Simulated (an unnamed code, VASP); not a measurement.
# Cross-check of GeSe between VASP and the unnamed code

Aim: how closely do two programs agree when they are given the same cell, functional and k mesh? Of the first pair: The cell is taken from a series of runs on this material, whose earlier steps may have relaxed, scaled, displaced or heated it; both programs get it as it stands.

Method: plane waves, with VASP 6.6.1 beside it; PBE with D3(BJ), in the unnamed code.

### 1. The structure

Symmetry: Pnma, No. 62, orthorhombic system. Conventional cell: a = 10.967 Å, b = 3.883 Å, c = 4.419 Å, α = 90.00°, β = 90.00°, γ = 90.00°. Ge has 3 Se at 2.58 to 2.60 Å nearest. Nearest to Se lie 3 Ge at 2.58 to 2.60 Å. Farther neighbours and most contacts between anions are not listed.

Structure file:

```cif
data_structure
_symmetry_space_group_name_H-M 'Pnma'
_symmetry_Int_Tables_number 62
_cell_length_a 10.9668
_cell_length_b 3.8826
_cell_length_c 4.4188
_cell_angle_alpha 90.000
_cell_angle_beta 90.000
_cell_angle_gamma 90.000
_cell_volume 188.15
loop_
_atom_site_label
_atom_site_type_symbol
_atom_site_symmetry_multiplicity
_atom_site_Wyckoff_symbol
_atom_site_fract_x
_atom_site_fract_y
_atom_site_fract_z
_atom_site_occupancy
Ge1 Ge 4 c 0.12349 0.25000 0.88645 1
Se1 Se 4 c 0.85484 0.25000 0.50219 1
```

### 2. VASP: relaxation of cell and atoms, PBE with D3(BJ)

The relaxed volume is the usual yardstick between codes: in a stiff, nearly cubic crystal its relative difference is about their pressure difference at one cell divided by the bulk modulus.

Lines of VASP's logs that name or quote its potential files are left out.

Contents of INCAR:

```
SYSTEM = GeSe
PREC = Accurate
ENCUT = 500
EDIFF = 1E-07
NELM = 120
ISMEAR = 0
SIGMA = 0.01
LREAL = .FALSE.
ALGO = Normal
GGA = PE
IVDW = 12
NBANDS = 49
LORBIT = 11
LWAVE = .FALSE.
LCHARG = .FALSE.
ISIF = 3
IBRION = 2
NSW = 80
EDIFFG = -0.005
LASPH = .TRUE.
GGA_COMPAT = .FALSE.
NELMIN = 4
EFERMI = MIDGAP
KPAR = 2
```

Contents of POSCAR:

```
GeSe
1.0
   10.9667770000      0.0000000000      0.0000000000
    0.0000000000      3.8826500000      0.0000000000
    0.0000000000      0.0000000000      4.4188070000
Ge Se
4 4
Direct
    0.1234901558      0.7499998712      0.8864469528
    0.6234902014      0.7499998712      0.6135531604
    0.3765098898      0.2499998712      0.3864468396
    0.8765098442      0.2499998712      0.1135530472
    0.8548402142      0.7499998712      0.5021898445
    0.3548402598      0.7499998712      0.9978102687
    0.6451598314      0.2499998712      0.0021897313
    0.1451597858      0.2499998712      0.4978101555
```

Contents of KPOINTS:

```
Automatic mesh
0
Gamma
4 8 8
0 0 0
```

The projector-augmented-wave data sets are Ge_d and Se (PBE family, release 64).

Run with:

```console
$ mpirun -np 2 vasp_std
```

Numbers of over 12 decimals in the logs are rounded to 6 here.

Output:

```text
[banner, memory and clock lines left out]
running    2 mpi-ranks, on    1 nodes
 distrk:  each k-point on    1 cores,    2 groups
 distr:  one band on    1 cores,    1 groups

 POSCAR found type information on POSCAR GeSe
 POSCAR found :  2 types and       8 ions
 LDA part: xc-table for (Slater+PW92), standard interpolation
 POSCAR, INCAR and KPOINTS ok, starting setup
 FFT: planning ... GRIDC
 FFT: planning ... GRID_SOFT
 FFT: planning ... GRID
 WAVECAR not read
 entering main loop
       N       E                     dE             d eps       ncg     rms          rms(c)
DAV:   1     0.899755008292E+03    0.89976E+03   -0.35630E+04  9200   0.336E+03
DAV:   2     0.142862186137E+03   -0.75689E+03   -0.72634E+03  7350   0.941E+02
DAV:   3    -0.204705070168E+02   -0.16333E+03   -0.15573E+03  8483   0.223E+02
DAV:   4    -0.337921379030E+02   -0.13322E+02   -0.13089E+02  8792   0.701E+01
DAV:   5    -0.342152471989E+02   -0.42311E+00   -0.42144E+00  8577   0.129E+01    0.660E+00
DAV:   6    -0.338625348442E+02    0.35271E+00   -0.70140E-01 10248   0.458E+00    0.409E+00
DAV:   7    -0.338548301878E+02    0.77047E-02   -0.29380E-01  9397   0.197E+00    0.114E+00
DAV:   8    -0.338524611622E+02    0.23690E-02   -0.30743E-02  9960   0.134E+00    0.220E-01
DAV:   9    -0.338528657420E+02   -0.40458E-03   -0.42647E-03  8942   0.496E-01    0.809E-02
DAV:  10    -0.338529280790E+02   -0.62337E-04   -0.38076E-04  8465   0.983E-02    0.328E-02
DAV:  11    -0.338529599713E+02   -0.31892E-04   -0.60900E-05  9469   0.550E-02    0.125E-02
DAV:  12    -0.338529552805E+02    0.46908E-05   -0.12673E-05  9043   0.189E-02    0.324E-03
DAV:  13    -0.338529557238E+02   -0.44326E-06   -0.23957E-06  7617   0.744E-03    0.119E-03
DAV:  14    -0.338529556994E+02    0.24393E-07   -0.13600E-07  5581   0.287E-03
   1 F= -.36716750E+02 E0= -.36716750E+02  d E =-.367168E+02
[...]
2 F= -.36716851E+02 E0= -.36716851E+02  d E =-.101085E-03
[...]
3 F= -.36716853E+02 E0= -.36716853E+02  d E =-.102841E-03
[...]
4 F= -.36716915E+02 E0= -.36716915E+02  d E =-.618518E-04
[...]
5 F= -.36716934E+02 E0= -.36716934E+02  d E =-.813273E-04
[...]
6 F= -.36716934E+02 E0= -.36716934E+02  d E =-.809388E-04
[...]
7 F= -.36716934E+02 E0= -.36716934E+02  d E =-.812308E-04
 curvature:  -0.35 expect dE=-0.563E-05 dE for cont linesearch -0.143E-07
 trial: gam= 0.28843 g(F)=  0.979E-05 g(S)=  0.617E-05 ort =-0.224E-05 (trialstep = 0.106E+01)
 search vector abs. value=  0.250E-04
 bond charge predicted
       N       E                     dE             d eps       ncg     rms          rms(c)
DAV:   1    -0.338530481785E+02   -0.94271E-04   -0.52367E-03  8919   0.368E-01    0.247E-02
DAV:   2    -0.338530497152E+02   -0.15367E-05   -0.11803E-04 10316   0.909E-02    0.146E-02
DAV:   3    -0.338530446938E+02    0.50214E-05   -0.81665E-06 10929   0.269E-02    0.369E-03
DAV:   4    -0.338530445081E+02    0.18564E-06   -0.33568E-06  8516   0.129E-02    0.123E-03
DAV:   5    -0.338530444401E+02    0.67970E-07   -0.23116E-07  5470   0.479E-03
   8 F= -.36716942E+02 E0= -.36716942E+02  d E =-.835240E-05
 trial-energy change:   -0.000008  1 .order   -0.000009   -0.000016   -0.000002
 step:   1.2309(harm=  1.1809)  dis= 0.00057  next Energy=   -36.716943 (dE=-0.849E-05)
 reached required accuracy - stopping structural energy minimisation
```

From OUTCAR (step 2):

```text
ion  position               nearest neighbor table
   1  0.123  0.750  0.886-   6 2.58   8 2.60   8 2.60
   2  0.623  0.750  0.614-   5 2.58   7 2.60   7 2.60
   3  0.377  0.250  0.386-   8 2.58   6 2.60   6 2.60
   4  0.877  0.250  0.114-   7 2.58   5 2.60   5 2.60
   5  0.855  0.750  0.502-   2 2.58   4 2.60   4 2.60
   6  0.355  0.750  0.998-   1 2.58   3 2.60   3 2.60
   7  0.645  0.250  0.002-   4 2.58   2 2.60   2 2.60
   8  0.145  0.250  0.498-   3 2.58   1 2.60   1 2.60

  LATTYP: Found a simple orthorhombic cell.
 ALAT       =     3.8826500000
 B/A-ratio  =     1.1380904794
 C/A-ratio  =     2.8245597723

 Subroutine GETGRP returns: Found  8 space group operations
 (whereof  2 operations were pure point group operations)

The static configuration has the point symmetry S_2 .
 The point group associated with its full space group is D_2h.

 Found     75 irreducible k-points:

   k-points           NKPTS =     75   k-points in BZ     NKDIM =     75   number of bands    NBANDS=     49

   dimension x,y,z NGX =    80 NGY =   28 NGZ =   32
   dimension x,y,z NGXF=   160 NGYF=   56 NGZF=   64

   ENCUT  =  500.0 eV  36.75 Ry    6.06 a.u.  19.99  7.08  8.06*2*pi/ulx,y,z

   NELECT =      80.0000    total number of electrons

 k-points in reciprocal lattice and weights: Automatic mesh
   0.00000000  0.00000000  0.00000000       0.004
   0.25000000  0.00000000  0.00000000       0.008
   0.50000000  0.00000000  0.00000000       0.004
   0.00000000  0.12500000  0.00000000       0.008
   0.25000000  0.12500000  0.00000000       0.016
   0.50000000  0.12500000  0.00000000       0.008
   0.00000000  0.25000000  0.00000000       0.008
   0.25000000  0.25000000  0.00000000       0.016
   0.50000000  0.25000000  0.00000000       0.008
[...]
0.25000000  0.50000000  0.50000000       0.008
   0.50000000  0.50000000  0.50000000       0.004

 Edisp (eV)   -2.86398

 average (electrostatic) potential at core
       1 -75.1210       2 -75.1211       3 -75.1210       4 -75.1211       5 -54.1458
       6 -54.1457       7 -54.1458       8 -54.1457

 E-fermi :   4.4886

 k-point     1 :       0.0000    0.0000    0.0000
  band No.  band energies     occupation
    ...
     36       2.3101      2.00000
     37       2.7479      2.00000
     38       3.0528      2.00000
     39       3.3023      2.00000
     40       3.9284      2.00000
     41       4.8548      0.00000
     42       6.7917      0.00000
     43       6.8260      0.00000
     44       6.8501      0.00000
     45       7.1620      0.00000
    ...

 k-point     2 :       0.2500    0.0000    0.0000
  band No.  band energies     occupation
    ...
     36       2.2030      2.00000
     37       2.5323      2.00000
     38       2.6665      2.00000
     39       3.4340      2.00000
     40       3.8731      2.00000
     41       5.5507      0.00000
     42       6.5855      0.00000
     43       6.6723      0.00000
     44       6.9526      0.00000
     45       7.3332      0.00000
    ...

 k-point     3 :       0.5000    0.0000    0.0000
  band No.  band energies     occupation
    ...
     36       2.0987      2.00000
     37       2.4540      2.00000
     38       2.4541      2.00000
     39       3.6839      2.00000
     40       3.6839      2.00000
     41       6.5091      0.00000
     42       6.5091      0.00000
     43       6.5573      0.00000
     44       6.5573      0.00000
     45       7.5806      0.00000
    ...

 Edisp (eV)   -2.86390

  Total      -0.01682    -0.01228    -0.02160     0.00000     0.00000     0.00000
  in kB      -0.14325    -0.10457    -0.18396     0.00000     0.00000     0.00000
  external pressure =       -0.14 kB  Pullay stress =        0.00 kB

  energy-cutoff  :      500.00
  volume of cell :      188.15
      direct lattice vectors                 reciprocal lattice vectors
    10.963011161  0.000000000  0.000000000     0.091215815  0.000000000  0.000000000
     0.000000000  3.880627972  0.000000000     0.000000000  0.257690252  0.000000000
     0.000000000  0.000000000  4.422539869     0.000000000 -0.000000000  0.226114412

 POSITION                                       TOTAL-FORCE (eV/Angst)
 -----------------------------------------------------------------------------------
      1.35200      2.91047      3.92209        -0.002922     -0.000000     -0.001827
      6.83350      2.91047      2.71172        -0.002922      0.000000      0.001827
      4.12951      0.97016      1.71082         0.002922      0.000000     -0.001827
      9.61101      0.97016      0.50045         0.002922     -0.000000      0.001827
      9.37185      2.91047      2.22219        -0.000633     -0.000000     -0.003680
      3.89035      2.91047      4.41162        -0.000633     -0.000000      0.003680
      7.07267      0.97016      0.01092         0.000633     -0.000000     -0.003680
      1.59116      0.97016      2.20035         0.000633     -0.000000      0.003680
 -----------------------------------------------------------------------------------
    total drift:                                0.000385      0.000914     -0.000890

  FREE ENERGIE OF THE ION-ELECTRON SYSTEM (eV)
  ---------------------------------------------------
  free  energy   TOTEN  =       -36.7169424293 eV

  energy  without entropy=      -36.7169424293  energy(sigma->0) =      -36.71694243

 reached required accuracy - stopping structural energy minimisation

 total charge
# of ion       s       p       d       tot
------------------------------------------
    1        1.315   0.788  10.021  12.124
    2        1.315   0.788  10.021  12.124
    3        1.315   0.788  10.021  12.124
    4        1.315   0.788  10.021  12.124
    5        1.475   2.307   0.033   3.814
    6        1.475   2.307   0.033   3.814
    7        1.475   2.307   0.033   3.814
    8        1.475   2.307   0.033   3.814
--------------------------------------------------
tot         11.158  12.380  40.213  63.751

[... 3 further parts left out ...]
```

### 3. The unnamed code: relaxation of cell and atoms, PBE with D3(BJ)

The unnamed code runs on its PAW soft_1 files.

The same cell, functional and mesh now go to the unnamed code, which takes its cutoff from its data sets.

Contents of input.yaml:

```yaml
crystal:
  lattice:
    - [10.9667774465, 0.0, 0.0]
    - [0.0, 3.8826496758, 0.0]
    - [0.0, 0.0, 4.4188070157]
  atoms:
    - { symbol: Ge, position: [0.1234901659, 0.75, 0.8864469079] }
    - { symbol: Ge, position: [0.6234901659, 0.75, 0.6135530921] }
    - { symbol: Ge, position: [0.3765098341, 0.25, 0.3864469079] }
    - { symbol: Ge, position: [0.8765098341, 0.25, 0.1135530921] }
    - { symbol: Se, position: [0.8548402185, 0.75, 0.5021898071] }
    - { symbol: Se, position: [0.3548402185, 0.75, -0.0021898071] }
    - { symbol: Se, position: [0.6451597815, 0.25, 1.0021898071] }
    - { symbol: Se, position: [0.1451597815, 0.25, 0.4978101929] }
kpoints:
  mp_grid: { grid: [4, 8, 8] }
hamiltonian:
  xc: pbe
  dispersion: d3bj
  pseudopotentials: { kind: paw, paw: { folder: soft_1 } }
scf:
  occupations: { method: fixed }
output:
  forces: true
  stress: true
  eigenvalues: true
relax:
  adjacent_minimum: "off"
  f_tol: 0.001
  max_steps: 60
  cell: { stress_tol: 0.01 }
```

Run with:

```console
$ dft run input.yaml --threads 8 --pin off --max-ram 16384MiB --backend cpu --events-out ev --progress --plain --runs-dir out
```

Output:

```text
Engine: dft, aarch64-unknown-linux-gnu
Pseudopotentials: kind: paw
Pseudopotential: Ge, paw, valence charge 14, recommended cutoff 420 eV (normal), soft_1/Ge.paw
Pseudopotential: Se, paw, valence charge 16, recommended cutoff 420 eV (normal), soft_1/Se.paw
Functional definition: PBE
  parameter kappa = 0.804
  parameter beta = 0.066725
  exchange = pbe_x(kappa = kappa, mu = beta*pi^2/3)
  correlation = pbe_c(beta = beta)
Crystal: 8 atoms, lattice volume = 188.153 Å³
Basis set: ecut = 420 eV, 3699 PW (Γ), exchange–correlation on 150×54×60 points (8 copies of the dense FFT grid, shifted against one another)
Bands: 72, of which v1, the nominal top of the filled ones, is band 60 counted from 1 (59 counted from 0)
Symmetry: 8 space group operations
Space group: Pnma (ITA 62), of the structure as read, at distance tolerance 5.7e-5 Å
k-points: 75 of 256
Non-local potential: Ge, projectors of the file, l = 0: 2, l = 1: 2, l = 2: 3, l = 3: 1
Non-local potential: Se, projectors of the file, l = 0: 2, l = 1: 2, l = 2: 3, l = 3: 1
PAW form: soft (Blöchl's): semilocal exchange-correlation on the pseudo side does not see the compensation charge
PAW one-centre angular grid: Ge, 590 points (default); XC on 64 Gauss nodes
PAW one-centre angular grid: Se, 590 points (default); XC on 64 Gauss nodes
Initial density: superposition of atomic densities (chi_scale 0.1, normalization cell, long waves kept (reshape's long-wave potential 0.02 eV rms))
Initial wavefunctions: pseudopotential atomic-orbital guess
Functional: x = pbe(κ = 0.804, μ = 0.219515), c = pbe(β = 0.066725)
SCF iter   1: F=—  HF=-39061.930275 eV  |F-HF|=—  |Δ(HF+E_count)|=         —  Δρ=3.62e-2  dr2=3.31e0  ethr=3.10e-3  ⟨swp⟩=4.2  Hψ=16403  notcnv=0  defer=576
preconditioner: auto → Resta (q_TF=auto, 2.531 Å⁻¹)  ε∞=4.6  [insulator: Δε(μ)=0.410 eV  Ē_g=8.971 eV  n_scr=56 (ndim 8)  ℏωp=17.1 eV  f_vac=0.000  ε∞_Penn≈4.6]
SCF iter   2: F=—  HF=-39061.111759 eV  |F-HF|=—  |Δ(HF+E_count)|=   8.19e-1  Δρ=1.66e-2  dr2=4.35e-1  ethr=2.76e-3  ⟨swp⟩=3.0  Hψ=9627  notcnv=0  defer=548
SCF iter   3: F=—  HF=-39060.984093 eV  |F-HF|=—  |Δ(HF+E_count)|=   1.28e-1  Δρ=6.70e-3  dr2=6.70e-2  ethr=3.63e-4  ⟨swp⟩=2.7  Hψ=9582  notcnv=0  defer=711
SCF iter   4: F=—  HF=-39060.974235 eV  |F-HF|=—  |Δ(HF+E_count)|=   9.86e-3  Δρ=2.05e-3  dr2=8.58e-3  ethr=5.58e-5  ⟨swp⟩=2.4  Hψ=8706  notcnv=0  defer=731
SCF iter   5: F=—  HF=-39060.975813 eV  |F-HF|=—  |Δ(HF+E_count)|=   1.58e-3  Δρ=4.78e-4  dr2=4.80e-4  ethr=7.15e-6  ⟨swp⟩=3.0  Hψ=8920  notcnv=0  defer=740
SCF iter   6: F=—  HF=-39060.976153 eV  |F-HF|=—  |Δ(HF+E_count)|=   3.40e-4  Δρ=1.10e-4  dr2=2.11e-5  ethr=4.00e-7  ⟨swp⟩=2.0  Hψ=9030  notcnv=0  defer=736
SCF iter   7: F=—  HF=-39060.976112 eV  |F-HF|=—  |Δ(HF+E_count)|=   4.10e-5  Δρ=3.13e-5  dr2=1.79e-6  ethr=1.76e-8  ⟨swp⟩=2.0  Hψ=8552  notcnv=0  defer=423
SCF iter   8: F=—  HF=-39060.976113 eV  |F-HF|=—  |Δ(HF+E_count)|=   1.12e-6  Δρ=8.72e-6  dr2=1.26e-7  ethr=1.49e-9  ⟨swp⟩=2.0  Hψ=9477  notcnv=0  defer=423
SCF iter   9: F=-39060.976113 eV  HF=-39060.976113 eV  |F-HF|=1.43e-8  |Δ(HF+E_count)|=   9.02e-8  Δρ=3.06e-6  dr2=1.58e-8  ethr=8.33e-11  ⟨swp⟩=10.3  Hψ=27143  notcnv=0
[...]
SCF 8 converged in 5 iterations: F = -39060.976271 eV  dr2 = 1.56e-12
relax step   8: F+E_penalty+E_count = -39060.97627079 eV  Δ(F+E_penalty+E_count) = -1.550e-5 eV  max|allowed force component| = 1.887e-4 eV/Å  Δτ_max = 0.0000 Å  P = -0.000 GPa  Ω = 188.196 Å³  stress off target by 1.01e-3 GPa  SCF on the basis re-selected at this cell (its energy is not comparable with the rows above)  (5 SCF iters)
basis re-selected at this cell: Δ(F+E_penalty+E_count) = -1.550e-5 eV, ΔP = +0.000 GPa vs the last step (what re-selecting the basis moved, of the pressure what is left beyond the Pulay correction that the steps carried, after the strain that the cell walked since its last selection, with what the two solves' SCF thresholds leave and, on support functions, any second-order correction that the steps lacked; it is no m [...]
dispersion: the relaxed geometry stands within reach of a switch of an atom's C6, across which e_disp changes (each atom's share, over what another start of this relaxation can change, counted as every distance, since the cell relaxes too: site 0 (Ge), some 0.03 eV, crossed with nearer neighbours; site 1 (Ge), some 0.03 eV, crossed with nearer neighbours; site 2 (Ge), some 0.03 eV, crossed with nearer neighbours; site 3 (Ge), some 0.03 eV, crossed with nearer neighbours; some 0.12 eV in sum): a start on the other side of the switch can end at another minimum, lower or higher, and the walk did not compare the two: [rest of the remark cut]
SCF converged after 5 iterations
Free energy (F): -39060.976271 eV
Harris-Foulkes:  -39060.976271 eV  (|F-HF|=7.28e-12)
Internal energy: -39060.976271 eV  (E = F + TS)
E sigma→0 (E₀):  -39060.976271 eV
Fermi energy:    8.050296 eV
--- Per-component energies (eV) ---
  E_band       = -2141.740916
  E_kinetic    = 805.311293
  E_local      = -18965.717615  (includes V_loc(G=0)·N_el)
  E_nonlocal   = -566.471869
  E_hartree    = 9540.286312
  E_xc         = -627.910317
  E_vxc        = -621.633618  (∫ρ·V_xc dr)
  E_paw        = -16548.447055  (= ΣΔE_a)
  E_vpaw       = -1873.800217  (= ΣTr[D̂ρ^β])
  E_aug_tail   = -0.001460  (compensation charges beyond the density's cutoff)
  E_ewald      = -12695.161329
  E_disp       = -2.864229  (pairwise vdW)
  E_smearing   = -0.000000  (= −TS)
  E_closure    = 0.000000  (closes the sum)
  Σ components = -39060.976271   (vs F -39060.976271, Δ=0.00e0)
--- Forces (eV/Å), atoms counted from 1 ---
  atom   1  Ge    -0.00018874     0.00000000    -0.00004198
  atom   2  Ge    -0.00018874    -0.00000000     0.00004198
  atom   3  Ge     0.00018874     0.00000000    -0.00004198
  atom   4  Ge     0.00018874    -0.00000000     0.00004198
  atom   5  Se    -0.00005536     0.00000000    -0.00006007
  atom   6  Se    -0.00005536    -0.00000000     0.00006007
  atom   7  Se     0.00005536     0.00000000    -0.00006007
  atom   8  Se     0.00005536    -0.00000000     0.00006007
  max |Σ_I F_I| component: 0.00e0 eV/Å
--- Stress (GPa, compression-positive) ---
        0.001013       0.000000       0.000000
        0.000000      -0.000393      -0.000000
        0.000000      -0.000000      -0.000942
  P = ⅓ Tr σ = -0.0001 GPa (-0.001 kbar)
--- Band table (eV; the first three rows and the last of 75) ---
  k-point 0: bands = [... 56 lower, 6.6906, 7.0069, 7.2393, 7.8742, 8.8093, 10.7293, 10.7614, 10.7778, ... 8 higher]
  k-point 1: bands = [... 56 lower, 6.6935, 6.9995, 7.2544, 7.8460, 8.8250, 10.3516, 10.7634, 10.8628, ... 8 higher]
  k-point 2: bands = [... 56 lower, 6.6611, 7.0323, 7.6526, 7.8173, 9.0819, 9.5539, 10.1472, 10.5559, ... 8 higher]
  k-point 74: bands = [... 56 lower, 6.6037, 6.6037, 6.6037, 6.6037, 10.6520, 10.6520, 10.6520, 10.6520, ... 8 higher]
--- Relaxed structure (7 steps of the walk, 6 accepted, 1 SCFs on fresh bases) ---
  F+E_penalty+E_count = -39060.97627079 eV   max|allowed force component| = 1.887e-4 eV/Å   (the final SCF, on the basis selected at the relaxed cell)
  cell:  # Å, volume = 188.1964 Å³
    - [10.957732, 0, -1.0721478393007181e-18]
    - [0, 3.876716, 0]
    - [-4.31996948719115e-19, 0, 4.430234]
  atoms:
    - { symbol: Ge, position: [0.123160, 0.75, 0.885868] }
    - { symbol: Ge, position: [0.623160, 0.75, 0.614132] }
    - { symbol: Ge, position: [0.376840, 0.250000, 0.385868] }
    - { symbol: Ge, position: [0.876840, 0.250000, 0.114132] }
    - { symbol: Se, position: [0.854624, 0.75, 0.502021] }
    - { symbol: Se, position: [0.354624, 0.75, -0.00202117] }
    - { symbol: Se, position: [0.645376, 0.250000, 1.002021] }
    - { symbol: Se, position: [0.145376, 0.250000, 0.497979] }
```

The job ended after 2.6 min (8 threads of Arm Neoverse N1, shared host; peak memory 1.4 GiB).

Reading the cycles: dr2 is the Hartree energy of the density residual (eV), the measure of convergence; HF is the Harris–Foulkes estimate of the energy, which meets the free energy F at convergence.

### 4. Comparison

Known differences besides the potentials themselves: fixed occupations in the unnamed code, narrow Gaussian smearing in VASP; the data sets hold 120 valence electrons in the unnamed code (on its PAW soft_1 files) and 80 in VASP; the cutoff is 420 eV in the unnamed code and 500 eV in VASP; the unnamed code adds a Pulay correction to the stress that steers its cell, VASP none. Total energies have different zeros and are not compared.

Compared:

| quantity | unnamed code | VASP | difference |
| --- | --- | --- | --- |
| volume (Å³) | 188.20 | 188.15 | +0.02 % |
| edge a after relaxation, in the typed setting (Å) | 10.958 | 10.963 | -0.05 % |
| edge b after relaxation, in the typed setting (Å) | 3.877 | 3.881 | -0.10 % |
| edge c after relaxation, in the typed setting (Å) | 4.430 | 4.423 | +0.17 % |

[end of part 1 of 2]

[Lines on the potential files, build, host, timing and source positions are cut from VASP's logs without a mark.]

[Logs are printed without paths, hosts, clocks, repeated set-up lines and the standing remarks that a program may print on its own settings, such as how far it seeks lower states.]

[Hosts, paths, dates, database ids (printed as entryN), source tags and the programs' standing remarks are cut or masked in the printed files.]

[VASP runs that did not converge can be left out without a line of their own.]
